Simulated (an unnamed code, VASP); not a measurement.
## One calculation of TeSe, two programs

INCAR

```
PREC = Accurate
ENCUT = 520
EDIFF = 1E-6
ISMEAR = 0
SIGMA = 0.1
LREAL = False
LASPH = True
NELM = 100
ALGO = Fast
ISIF = 2
LWAVE = False
LCHARG = False
GGA = PE
NBANDS = 27
```

KPOINTS

```
Automatic mesh
0
Gamma
  4 4 2
```

The input POSCAR:

```
TeSe
1.0
    4.4238820100      0.0000000000      0.0000000000
    2.1417398500      3.9941010500      0.0000000000
    0.1176113900      0.2102834900     10.8945093200
Te Se
3 3
Direct
    0.9877875400      0.7437616000      0.9965874600
    0.2499202600      0.0017614100      0.1751909000
    0.2434415800      0.0098560700      0.6615766900
    0.7671873000      0.2284742400      0.3419077700
    0.7653265600      0.2235535500      0.8281880000
    0.9863346800      0.7925931200      0.4964492300
```

Input for the unnamed code:

```yaml
crystal:
  lattice:
    - [4.423882, 0.0, 0.0]
    - [2.14174, 3.994101, 0.0]
    - [0.117611, 0.210283, 10.894509]
  atoms:
    - { symbol: Te, position: [0.987788, 0.743762, 0.996587] }
    - { symbol: Te, position: [0.24992, 0.001761, 0.175191] }
    - { symbol: Te, position: [0.243442, 0.009856, 0.661577] }
    - { symbol: Se, position: [0.767187, 0.228474, 0.341908] }
    - { symbol: Se, position: [0.765327, 0.223554, 0.828188] }
    - { symbol: Se, position: [0.986335, 0.792593, 0.496449] }
basis:
  ecutwfc: 420
kpoints:
  mp_grid: { grid: [4, 4, 2] }
hamiltonian:
  xc: pbe
scf:
  occupations: { method: gaussian, width: 0.1 }
output:
  forces: true
  stress: true
  eigenvalues: true
```

The cell comes from a database or a generator and needn't be the stable form of this composition.

Alike in both runs: task single point; functional PBE; k mesh 4 × 4 × 2; occupations gaussian, width 0.1 eV; no spin polarisation.

```csv
,VASP,unnamed code
version,VASP 6.6.1,unnamed code
potentials or method,"VASP PAW PBE potentials, release 64 (Te, Se)","scalar-relativistic, plane waves, PAW"
plane-wave cutoff (eV),520,420
valence electrons in the cell,36,96
```

|  | VASP | unnamed code | unnamed code less VASP |
| --- | --- | --- | --- |
| gap on the k mesh at the Fermi level (eV) | 0.80 | 0.80 | -0.003 |
| least direct gap on the mesh (eV) | 1.14 | 1.13 | -0.006 |
| pressure (GPa) | 1.0 | 1.0 | -0.05 |
| largest component of the traceless stress (GPa) | 0.48 | 0.47 | -0.019 |
| rms of the force components (eV/Å) | 0.165 | 0.155 | -0.0096 |

Atom by atom the forces differ by 0.010 eV/Å (rms over components). The two sets of potentials don't hold the same shells in valence.

Caveats: spin-orbit coupling is left out, which moves the levels of the heavy elements. PBE gaps usually lie below the measured ones, often by a third to a half. A k mesh can miss the band edges.
